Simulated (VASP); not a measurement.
# A point defect in Bi2Te3 (Tellurobismuthite), part 2 of 3

Aim: the formation energy and local structure of a point defect in Bi2Te3 (Tellurobismuthite). The start is a cell from a database of measured crystal structures.

VASP 6.6.1, plane waves and PAW; the level of theory is named at each step.

So far. Step 3 (Going on with the relaxation): The run ended after 3 ionic steps, 0.001 eV below its first step, once forces and stress met EDIFFG = -0.02. The relaxed cell has a = 4.420, c = 32.134 Å (conventional setting).

### 4. Relax the host again, on a new basis

Level of this step: r2SCAN; plane waves and PAW (Bi, Te) (VASP).

The volume changed by more than 5 %, so the plane waves of the start no longer fit; a second relaxation removes that error.

INCAR

```
SYSTEM = Bi2Te3
PREC = Accurate
ENCUT = 350
EDIFF = 1E-06
NELM = 120
ISMEAR = 0
SIGMA = 0.05
LREAL = .FALSE.
ALGO = Normal
METAGGA = R2SCAN
LASPH = .TRUE.
NBANDS = 20
LORBIT = 11
LWAVE = .FALSE.
LCHARG = .FALSE.
KPAR = 4
IBRION = 2
NSW = 30
ISIF = 3
EDIFFG = -0.02
POTIM = 0.4
```

POSCAR

```
Bi2Te3
1.0
    2.2100873903      1.2759945496     10.7111780006
   -2.2100873903      1.2759945496     10.7111780006
    0.0000000000     -2.5519890994     10.7111780006
Bi Te
2 3
Direct
    0.6031765726      0.6031765726      0.6031765726
    0.3968234274      0.3968234274      0.3968234274
    0.7834034722      0.7834034722      0.7834034722
    0.2165965278      0.2165965278      0.2165965278
    0.0000000000      0.0000000000      0.0000000000
```

KPOINTS

```
Automatic mesh
0
Gamma
5 5 5
0 0 0
```

Potentials, in the order of the species: Bi and Te (PBE family, release 64).

The run is started by

```
$ mpirun -np 4 vasp_std
```

Output:

```text
[... set-up lines as in an earlier step ...]
 entering main loop
       N       E                     dE             d eps       ncg     rms          rms(c)
DAV:   1    -0.751590575434E+02   -0.75159E+02   -0.80844E+03   760   0.813E+02
DAV:   2    -0.189990994223E+03   -0.11483E+03   -0.11166E+03  1020   0.145E+02
DAV:   3    -0.198442071957E+03   -0.84511E+01   -0.83575E+01   912   0.426E+01
DAV:   4    -0.198692858597E+03   -0.25079E+00   -0.25045E+00  1024   0.810E+00
DAV:   5    -0.198696160539E+03   -0.33019E-02   -0.33015E-02   960   0.952E-01    0.689E+00
DAV:   6    -0.194524487236E+03    0.41717E+01   -0.15533E+00   844   0.663E+00    0.578E+00
DAV:   7    -0.194596375699E+03   -0.71888E-01   -0.36278E-01   884   0.295E+00    0.250E+00
DAV:   8    -0.194619922712E+03   -0.23547E-01   -0.52776E-02   856   0.114E+00    0.961E-01
DAV:   9    -0.194621910869E+03   -0.19882E-02   -0.35300E-03   836   0.462E-01    0.316E-01
DAV:  10    -0.194621966823E+03   -0.55954E-04   -0.17812E-03   824   0.205E-01    0.127E-01
DAV:  11    -0.194622027301E+03   -0.60479E-04   -0.35303E-04   816   0.114E-01    0.953E-02
DAV:  12    -0.194622027500E+03   -0.19848E-06   -0.36183E-05   852   0.361E-02    0.330E-02
DAV:  13    -0.194622031337E+03   -0.38376E-05   -0.28303E-05   848   0.342E-02    0.176E-02
DAV:  14    -0.194622032624E+03   -0.12866E-05   -0.13498E-06   504   0.749E-03    0.997E-03
DAV:  15    -0.194622033271E+03   -0.64676E-06   -0.45227E-07   408   0.415E-03
   1 F= -.19462203E+03 E0= -.19462203E+03  d E =-.194622E+03
 curvature:   0.00 expect dE= 0.000E+00 dE for cont linesearch  0.000E+00
 trial: gam= 0.00000 g(F)=  0.970E-05 g(S)=  0.222E-03 ort = 0.000E+00 (trialstep = 0.100E+01)
 search vector abs. value=  0.232E-03
 reached required accuracy - stopping structural energy minimisation
```

Run time: 6 min. Hardware: 4 MPI ranks of AMD EPYC 7R43, shared host; peak memory 3 GiB.

Parts of OUTCAR (step 4):

```text
  LATTYP: Found a trigonal (rhomboedric) cell.
 ALAT       =    11.0109937119
 COS(alpha) =     0.9194258264

The static configuration has the point symmetry D_3d.

 Found     19 irreducible k-points:

   ENCUT  =  350.0 eV  25.72 Ry    5.07 a.u.  16.80 16.80 16.80*2*pi/ulx,y,z

   NELECT =      28.0000    total number of electrons

 E-fermi :   4.7952

 k-point     1 :       0.0000    0.0000    0.0000
  band No.  band energies     occupation
    ...
     10       3.1771      2.00000
     11       3.1771      2.00000
     12       3.8716      2.00000
     13       3.8716      2.00000
     14       4.5577      2.00000
     15       5.3929      0.00000
     16       5.7989      0.00000
     17       5.7989      0.00000
     18       6.8800      0.00000
     19       7.0147      0.00000
    ...

 k-point     2 :       0.2000    0.0000    0.0000
  band No.  band energies     occupation
    ...
     10       2.8033      2.00000
     11       3.4140      2.00000
     12       3.6840      2.00000
     13       3.8330      2.00000
     14       4.2163      2.00000
     15       6.0557      0.00000
     16       6.4240      0.00000
     17       6.4718      0.00000
     18       7.2971      0.00000
     19       7.3459      0.00000
    ...

  Total       -0.0987128     -0.0987128      0.0965835      0.0000000     -0.0000000      0.0000000
  in kB       -0.8726441     -0.8726441      0.8538208      0.0000000     -0.0000000      0.0000000
  external PRESSURE =      -0.2971558 kB  Pullay stress =       0.0000000 kB

 POSITION                                       TOTAL-FORCE (eV/Angst)
 -----------------------------------------------------------------------------------
      0.00000     -0.00000     19.38219        -0.000000      0.000000     -0.003811
      0.00000     -0.00000     12.75134        -0.000000     -0.000000      0.003811
      0.00000     -0.00000     25.17352        -0.000000      0.000000     -0.010541
      0.00000     -0.00000      6.96001        -0.000000     -0.000000      0.010541
      0.00000      0.00000      0.00000         0.000000     -0.000000      0.000000
 -----------------------------------------------------------------------------------
    total drift:                               -0.000000     -0.000000      0.000000

  FREE ENERGIE OF THE ION-ELECTRON SYSTEM (eV)
  ---------------------------------------------------
  free  energy   TOTEN  =      -194.6220332708 eV

  energy  without entropy=     -194.6220332708  energy(sigma->0) =     -194.62203327

 total charge
# of ion       s       p       d       tot
------------------------------------------
    1        1.763   1.546   0.128   3.437
    2        1.763   1.546   0.128   3.437
    3        1.401   1.962   0.020   3.383
    4        1.401   1.962   0.020   3.383
    5        1.382   2.028   0.021   3.430
--------------------------------------------------
tot          7.708   9.045   0.316  17.069

[... 5 parts as in an earlier step ...]

[... 7 further parts left out ...]
```

Little changed from the start: no atom moved by 0.005 Å and no cell edge by 0.1 %.

This step gave:

```
electronic cycles              : 15
free energy (TOTEN)            : -194.6220 eV
gap on the k-mesh              : 0.8352 eV
least direct gap on the k-mesh : 0.8352 eV
```

The start already met the threshold, so nothing moved.

### 5. Screening in the host

This step: PBE; plane waves and PAW (Bi, Te) (VASP 6.6.1).

Charged cells interact with their images through the host's screening, so the correction needs its dielectric constant.

INCAR

```
SYSTEM = Bi2Te3
PREC = Accurate
ENCUT = 300
EDIFF = 1E-08
NELM = 120
ISMEAR = 0
SIGMA = 0.05
LREAL = .FALSE.
ALGO = Normal
GGA = PE
NBANDS = 20
LWAVE = .FALSE.
LCHARG = .FALSE.
KPAR = 4
LASPH = .TRUE.
LEPSILON = .TRUE.
IBRION = 8
NSW = 1
```

POSCAR is that of step 4.

KPOINTS

```
Automatic mesh
0
Gamma
6 6 6
0 0 0
```

The run is started by

```
$ mpirun -np 4 vasp_std
```

Output:

```text
[banner, memory and clock lines left out]
running    4 mpi-ranks, on    1 nodes
 distrk:  each k-point on    1 cores,    4 groups
 distr:  one band on    1 cores,    1 groups

 POSCAR found type information on POSCAR BiTe
 POSCAR found :  2 types and       5 ions
 LDA part: xc-table for (Slater+PW92), standard interpolation
 POSCAR, INCAR and KPOINTS ok, starting setup
 FFT: planning ... GRIDC
 FFT: planning ... GRID_SOFT
 FFT: planning ... GRID
 WAVECAR not read
 entering main loop
       N       E                     dE             d eps       ncg     rms          rms(c)
DAV:   1     0.929387880386E+02    0.92939E+02   -0.71621E+03  1280   0.697E+02
DAV:   2    -0.108425938680E+02   -0.10378E+03   -0.10066E+03  1744   0.133E+02
DAV:   3    -0.184465241711E+02   -0.76039E+01   -0.75075E+01  1512   0.390E+01
DAV:   4    -0.186939284914E+02   -0.24740E+00   -0.24703E+00  1824   0.780E+00
DAV:   5    -0.186962214339E+02   -0.22929E-02   -0.22926E-02  1568   0.765E-01    0.748E+00
DAV:   6    -0.183663652840E+02    0.32986E+00   -0.82099E-01  1368   0.386E+00    0.525E+00
DAV:   7    -0.183704653527E+02   -0.41001E-02   -0.27582E-01  1412   0.251E+00    0.173E+00
DAV:   8    -0.183746343777E+02   -0.41690E-02   -0.35998E-02  1436   0.925E-01    0.740E-01
DAV:   9    -0.183740350085E+02    0.59937E-03   -0.25150E-03  1480   0.338E-01    0.377E-01
DAV:  10    -0.183742825891E+02   -0.24758E-03   -0.18779E-03  1436   0.191E-01    0.978E-02
DAV:  11    -0.183742780646E+02    0.45245E-05   -0.15547E-04  1428   0.642E-02    0.579E-02
DAV:  12    -0.183742838273E+02   -0.57627E-05   -0.26098E-05  1624   0.261E-02    0.212E-02
DAV:  13    -0.183742860482E+02   -0.22208E-05   -0.54546E-06  1480   0.117E-02    0.467E-03
DAV:  14    -0.183742867668E+02   -0.71863E-06   -0.68155E-07  1476   0.449E-03    0.234E-03
DAV:  15    -0.183742866376E+02    0.12917E-06   -0.15566E-07  1428   0.212E-03    0.687E-04
DAV:  16    -0.183742866111E+02    0.26551E-07   -0.10182E-08   908   0.534E-04    0.563E-04
DAV:  17    -0.183742866503E+02   -0.39221E-07   -0.88118E-09   820   0.495E-04    0.157E-04
DAV:  18    -0.183742866374E+02    0.12857E-07   -0.13247E-09   724   0.206E-04    0.967E-05
DAV:  19    -0.183742866316E+02    0.58064E-08   -0.32148E-10   696   0.102E-04
   1 F= -.18374287E+02 E0= -.18374287E+02  d E =-.237153E-11
 Linear response reoptimize wavefunctions to high precision
DAV:   1    -0.183742866365E+02   -0.48281E-08   -0.11699E-10   760   0.567E-05
DAV:   2    -0.183742866365E+02   -0.17735E-10   -0.49893E-11   700   0.287E-05
 Linear response G [H, r] |phi>, progress :
  Direction:   1
       N       E                     dE             d eps       ncg     rms
RMM:   1    -0.175083142706E+03   -0.17508E+03    0.19057E+02  3047   0.799E+01
RMM:   2    -0.139603403691E+03    0.35480E+02   -0.24872E+01  2059   0.226E+01
RMM:   3    -0.139998971034E+03   -0.39557E+00   -0.84065E-01  2075   0.433E+00
RMM:   4    -0.140012062348E+03   -0.13091E-01   -0.41884E-02  2191   0.811E-01
RMM:   5    -0.140011923511E+03    0.13884E-03   -0.43638E-03  2178   0.205E-01
RMM:   6    -0.140011877760E+03    0.45751E-04   -0.13065E-03  2229   0.541E-02
RMM:   7    -0.140011823948E+03    0.53812E-04   -0.66392E-04  2235   0.162E-02
RMM:   8    -0.140011663266E+03    0.16068E-03    0.10052E-03  2221   0.522E-03
RMM:   9    -0.140011849954E+03   -0.18669E-03    0.14706E-02  2261   0.221E-03
RMM:  10    -0.140011838028E+03    0.11926E-04    0.34522E-02  2042   0.128E-03
RMM:  11    -0.140011847120E+03   -0.90920E-05    0.34270E-02  1724   0.102E-03
RMM:  12    -0.140011835776E+03    0.11344E-04    0.34408E-02  1361   0.950E-04
RMM:  13    -0.140011851243E+03   -0.15467E-04    0.34096E-02  1097   0.933E-04
RMM:  14    -0.140011837554E+03    0.13689E-04    0.34428E-02   969   0.931E-04
 Linear response G [H, r] |phi>, progress :
  Direction:   2
       N       E                     dE             d eps       ncg     rms
RMM:   1    -0.166352985395E+03   -0.16635E+03    0.24946E+02  3014   0.797E+01
RMM:   2    -0.134651129518E+03    0.31702E+02   -0.24574E+01  2066   0.222E+01
RMM:   3    -0.135027861508E+03   -0.37673E+00   -0.81733E-01  2111   0.433E+00
RMM:   4    -0.135042166006E+03   -0.14304E-01   -0.38731E-02  2198   0.817E-01
RMM:   5    -0.135042334229E+03   -0.16822E-03   -0.43350E-03  2198   0.208E-01
RMM:   6    -0.135042279200E+03    0.55030E-04   -0.12511E-03  2266   0.559E-02
RMM:   7    -0.135042267116E+03    0.12084E-04   -0.88202E-04  2262   0.172E-02
RMM:   8    -0.135042566352E+03   -0.29924E-03   -0.33026E-03  2246   0.600E-03
RMM:   9    -0.135042398703E+03    0.16765E-03    0.14937E-01  2305   0.281E-03
RMM:  10    -0.135042368130E+03    0.30573E-04    0.15416E-01  2102   0.187E-03
RMM:  11    -0.135042395659E+03   -0.27529E-04    0.15504E-01  1839   0.162E-03
RMM:  12    -0.135042378223E+03    0.17436E-04    0.15395E-01  1455   0.154E-03
RMM:  13    -0.135042399255E+03   -0.21032E-04    0.15446E-01  1220   0.152E-03
RMM:  14    -0.135042370204E+03    0.29051E-04    0.15429E-01  1079   0.152E-03
 Linear response G [H, r] |phi>, progress :
  Direction:   3
       N       E                     dE             d eps       ncg     rms
RMM:   1    -0.167637569504E+03   -0.16764E+03    0.34542E+02  3119   0.827E+01
RMM:   2    -0.136292108805E+03    0.31345E+02   -0.30137E+01  2085   0.243E+01
RMM:   3    -0.136631261411E+03   -0.33915E+00   -0.10647E+00  2075   0.488E+00
RMM:   4    -0.136644199220E+03   -0.12938E-01   -0.49555E-02  2167   0.958E-01
RMM:   5    -0.136644612634E+03   -0.41341E-03   -0.34396E-03  2183   0.254E-01
RMM:   6    -0.136644664563E+03   -0.51930E-04   -0.32328E-04  2194   0.718E-02
RMM:   7    -0.136644669591E+03   -0.50273E-05   -0.45235E-05  2242   0.221E-02
RMM:   8    -0.136644668461E+03    0.11298E-05   -0.36237E-05  2140   0.694E-03
RMM:   9    -0.136644667743E+03    0.71758E-06   -0.28758E-04  2179   0.266E-03
RMM:  10    -0.136644669680E+03   -0.19366E-05    0.92850E-04  2031   0.131E-03
RMM:  11    -0.136644668744E+03    0.93576E-06    0.11681E-03  1711   0.918E-04
RMM:  12    -0.136644668846E+03   -0.10237E-06    0.94546E-04  1383   0.790E-04
RMM:  13    -0.136644668657E+03    0.18950E-06    0.93179E-04  1151   0.755E-04
RMM:  14    -0.136644668815E+03   -0.15837E-06    0.91611E-04   960   0.743E-04
RMM:  15    -0.136644668770E+03    0.45421E-07    0.90970E-04   896   0.745E-04
 Linear response to external field (no local field effect), progress :
  Direction:   1
       N       E                     dE             d eps       ncg     rms          rms(c)
RMM:   1    -0.146454357021E+02   -0.14645E+02   -0.10338E+02  2759   0.736E+00
[...]
RMM:   4    -0.264747904669E-01    0.31284E-03   -0.47967E-05  7252   0.301E-02    0.504E-03
RMM:   5    -0.264492526309E-01    0.25538E-04   -0.17430E-06  7652   0.661E-03    0.255E-03
RMM:   6    -0.264434924593E-01    0.57602E-05   -0.26332E-08  7485   0.254E-03    0.614E-04
RMM:   7    -0.264475900111E-01   -0.40976E-05    0.21306E-07  7811   0.692E-04    0.272E-04
RMM:   8    -0.264475578562E-01    0.32155E-07    0.10359E-07  7624   0.342E-04    0.376E-05
RMM:   9    -0.264476234064E-01   -0.65550E-07    0.21602E-08  8014   0.811E-05    0.200E-05
RMM:  10    -0.264476366272E-01   -0.13221E-07    0.40484E-09  7709   0.327E-05    0.346E-06
RMM:  11    -0.264476412526E-01   -0.46254E-08   -0.46741E-09  8443   0.114E-05    0.266E-06
 first order change of Fermi-energy  -0.53898E-04
 force on displaced ion       1 direction 1 :  -2.719  -0.000  -0.000
 Born effective charge ion    1 direction 1 :   7.292  -0.003  -0.000
 Linear response progress:
  Degree of freedom:   2/  6
       N       E                     dE             d eps       ncg     rms          rms(c)
RMM:   1    -0.394524878182E-01   -0.39452E-01    0.46138E-02  2652   0.894E-01
RMM:   2    -0.389374187582E-01    0.51507E-03   -0.26818E-03  2014   0.223E-01    0.102E-01
RMM:   3    -0.382974340441E-01    0.63998E-03   -0.50331E-04  2042   0.797E-02    0.713E-02
RMM:   4    -0.380487540942E-01    0.24868E-03   -0.64374E-05  2100   0.324E-02    0.402E-02
RMM:   5    -0.378554519128E-01    0.19330E-03   -0.40218E-05  2099   0.254E-02    0.114E-02
RMM:   6    -0.378284723727E-01    0.26980E-04   -0.28492E-06  2114   0.809E-03    0.659E-03
RMM:   7    -0.378316068043E-01   -0.31344E-05   -0.55596E-07  2067   0.361E-03    0.576E-04
RMM:   8    -0.378317167064E-01   -0.10990E-06    0.47982E-08  2192   0.758E-04    0.440E-04
RMM:   9    -0.378319586372E-01   -0.24193E-06   -0.11572E-08  2082   0.434E-04    0.184E-04
RMM:  10    -0.378322816810E-01   -0.32304E-06    0.68889E-09  2082   0.324E-04    0.455E-05
RMM:  11    -0.378324515674E-01   -0.16989E-06   -0.33154E-08  2259   0.688E-05    0.253E-05
RMM:  12    -0.378324681476E-01   -0.16580E-07   -0.14126E-08  2003   0.486E-05    0.768E-06
RMM:  13    -0.378324875387E-01   -0.19391E-07    0.18066E-09  2276   0.145E-05    0.311E-06
RMM:  14    -0.378324813010E-01    0.62377E-08    0.28414E-11  2106   0.969E-06    0.169E-06
 first order change of Fermi-energy  -0.75120E+00
 force on displaced ion       1 direction 3 :   0.000   0.000  -7.511
 Born effective charge ion    1 direction 3 :   0.000  -0.000   2.199
 Linear response progress:
  Degree of freedom:   3/  6
       N       E                     dE             d eps       ncg     rms          rms(c)
RMM:   1    -0.476187464765E-01   -0.47619E-01    0.45703E-02  9674   0.947E-01
RMM:   2    -0.470569324728E-01    0.56181E-03   -0.23869E-03  6969   0.242E-01    0.485E-02
RMM:   3    -0.471451449419E-01   -0.88212E-04   -0.11686E-04  7295   0.558E-02    0.387E-02
RMM:   4    -0.472206717204E-01   -0.75527E-04   -0.14356E-05  7486   0.180E-02    0.151E-02
RMM:   5    -0.472762404085E-01   -0.55569E-04   -0.40086E-06  7416   0.965E-03    0.187E-03
RMM:   6    -0.472744402595E-01    0.18001E-05   -0.18973E-07  7682   0.239E-03    0.449E-04
RMM:   7    -0.472747414642E-01   -0.30120E-06   -0.98526E-09  7867   0.468E-04    0.252E-04
RMM:   8    -0.472750831844E-01   -0.34172E-06    0.55587E-08  7678   0.241E-04    0.332E-05
RMM:   9    -0.472751175467E-01   -0.34362E-07   -0.24104E-08  8170   0.573E-05    0.281E-05
RMM:  10    -0.472750407712E-01    0.76775E-07    0.14224E-08  7757   0.335E-05    0.359E-06
RMM:  11    -0.472750571833E-01   -0.16412E-07   -0.16059E-08  8257   0.143E-05    0.199E-06
RMM:  12    -0.472750654952E-01   -0.83119E-08   -0.46994E-09  7721   0.964E-06    0.465E-07
 first order change of Fermi-energy   0.63462E-04
 force on displaced ion       3 direction 1 :  -3.402  -0.002   0.001
 Born effective charge ion    3 direction 1 :  -4.489   0.000   0.001
 Linear response progress:
  Degree of freedom:   4/  6
       N       E                     dE             d eps       ncg     rms          rms(c)
RMM:   1    -0.652124702513E-01   -0.65212E-01    0.47188E-02  2711   0.935E-01
RMM:   2    -0.637899420171E-01    0.14225E-02   -0.25545E-03  1998   0.247E-01    0.676E-02
RMM:   3    -0.637028646493E-01    0.87077E-04   -0.16723E-04  2042   0.613E-02    0.550E-02
RMM:   4    -0.636772087005E-01    0.25656E-04   -0.21176E-05  2134   0.194E-02    0.298E-02
RMM:   5    -0.636696514245E-01    0.75573E-05   -0.15496E-05  2074   0.155E-02    0.907E-03
RMM:   6    -0.636693359717E-01    0.31545E-06   -0.34922E-07  2145   0.382E-03    0.472E-03
RMM:   7    -0.636694636794E-01   -0.12771E-06   -0.37519E-07  2093   0.212E-03    0.835E-04
RMM:   8    -0.636693065521E-01    0.15713E-06    0.32424E-08  2187   0.486E-04    0.340E-04
RMM:   9    -0.636693403068E-01   -0.33755E-07   -0.48773E-08  2066   0.358E-04    0.133E-04
RMM:  10    -0.636693749690E-01   -0.34662E-07   -0.26152E-08  2250   0.881E-05    0.350E-05
RMM:  11    -0.636694033900E-01   -0.28421E-07    0.86049E-09  2050   0.551E-05    0.182E-05
RMM:  12    -0.636694113110E-01   -0.79210E-08    0.38951E-09  2227   0.202E-05    0.474E-06
 first order change of Fermi-energy   0.13331E-01
 force on displaced ion       3 direction 3 :   0.000   0.000  -5.457
 Born effective charge ion    3 direction 3 :   0.000   0.000  -0.551
 Linear response progress:
  Degree of freedom:   5/  6
       N       E                     dE             d eps       ncg     rms          rms(c)
RMM:   1    -0.483973778846E-01   -0.48397E-01    0.46477E-02  5742   0.897E-01
RMM:   2    -0.475720222917E-01    0.82536E-03   -0.25764E-03  4305   0.230E-01    0.425E-02
RMM:   3    -0.477132412972E-01   -0.14122E-03   -0.98412E-05  4436   0.491E-02    0.365E-02
RMM:   4    -0.478375522951E-01   -0.12431E-03   -0.11875E-05  4445   0.165E-02    0.142E-02
RMM:   5    -0.479334655766E-01   -0.95913E-04   -0.37687E-06  4424   0.102E-02    0.219E-03
RMM:   6    -0.479353802249E-01   -0.19146E-05   -0.13641E-07  4554   0.237E-03    0.753E-04
RMM:   7    -0.479355404700E-01   -0.16025E-06    0.17260E-07  4717   0.430E-04    0.361E-04
RMM:   8    -0.479360750285E-01   -0.53456E-06    0.81923E-08  4356   0.212E-04    0.418E-05
RMM:   9    -0.479360544674E-01    0.20561E-07    0.12506E-07  4819   0.557E-05    0.446E-05
RMM:  10    -0.479359473552E-01    0.10711E-06   -0.11680E-08  4635   0.284E-05    0.445E-06
RMM:  11    -0.479359777827E-01   -0.30427E-07   -0.54917E-09  4933   0.991E-06    0.225E-06
RMM:  12    -0.479359859304E-01   -0.81476E-08    0.24790E-10  4244   0.621E-06    0.736E-07
 first order change of Fermi-energy  -0.13011E-04
 force on displaced ion       5 direction 1 :  -2.868   0.000  -0.000
 Born effective charge ion    5 direction 1 :  -5.886   0.000   0.000
 Linear response progress:
  Degree of freedom:   6/  6
       N       E                     dE             d eps       ncg     rms          rms(c)
RMM:   1    -0.658080069608E-01   -0.65808E-01    0.58185E-02  2734   0.916E-01
RMM:   2    -0.645376184936E-01    0.12704E-02   -0.30218E-03  2074   0.245E-01    0.843E-02
RMM:   3    -0.643743900004E-01    0.16323E-03   -0.37200E-04  2044   0.752E-02    0.500E-02
RMM:   4    -0.643897499144E-01   -0.15360E-04   -0.33208E-05  2135   0.211E-02    0.236E-02
RMM:   5    -0.643835550584E-01    0.61949E-05   -0.31655E-06  2151   0.856E-03    0.616E-03
RMM:   6    -0.643806985186E-01    0.28565E-05   -0.47791E-07  2151   0.344E-03    0.172E-03
RMM:   7    -0.643803464505E-01    0.35207E-06   -0.12217E-07  2137   0.138E-03    0.518E-04
RMM:   8    -0.643796234464E-01    0.72300E-06   -0.23723E-08  2155   0.624E-04    0.121E-04
RMM:   9    -0.643792738660E-01    0.34958E-06    0.51532E-09  2183   0.186E-04    0.282E-05
RMM:  10    -0.643792695631E-01    0.43029E-08   -0.19707E-08  2199   0.566E-05    0.210E-05
 first order change of Fermi-energy  -0.42323E-04
 force on displaced ion       5 direction 3 :   0.000   0.000  -4.771
 Born effective charge ion    5 direction 3 :   0.000   0.000  -3.302
 Born effective charges drift removed
 Linear response finished
```

Elapsed: 40 min, on 4 MPI ranks; peak memory 4.5 GiB; 2.6 h of CPU time.

(Continued in part 3 of 3.)

[Lines on the potential files, build, host, timing and source positions are cut from VASP's logs without a mark.]

[Logs are printed without paths, hosts, clocks, repeated set-up lines and the standing remarks that a program may print on its own settings, such as how far it seeks lower states.]

[Hosts, paths, dates, database ids (printed as entryN), source tags and the programs' standing remarks are cut or masked in the printed files.]

[In band tables of VASP the shares of atoms and orbitals are scaled to a sum of 1 inside the atoms' spheres.]

[Runs that stopped without an error message from VASP are left out.]
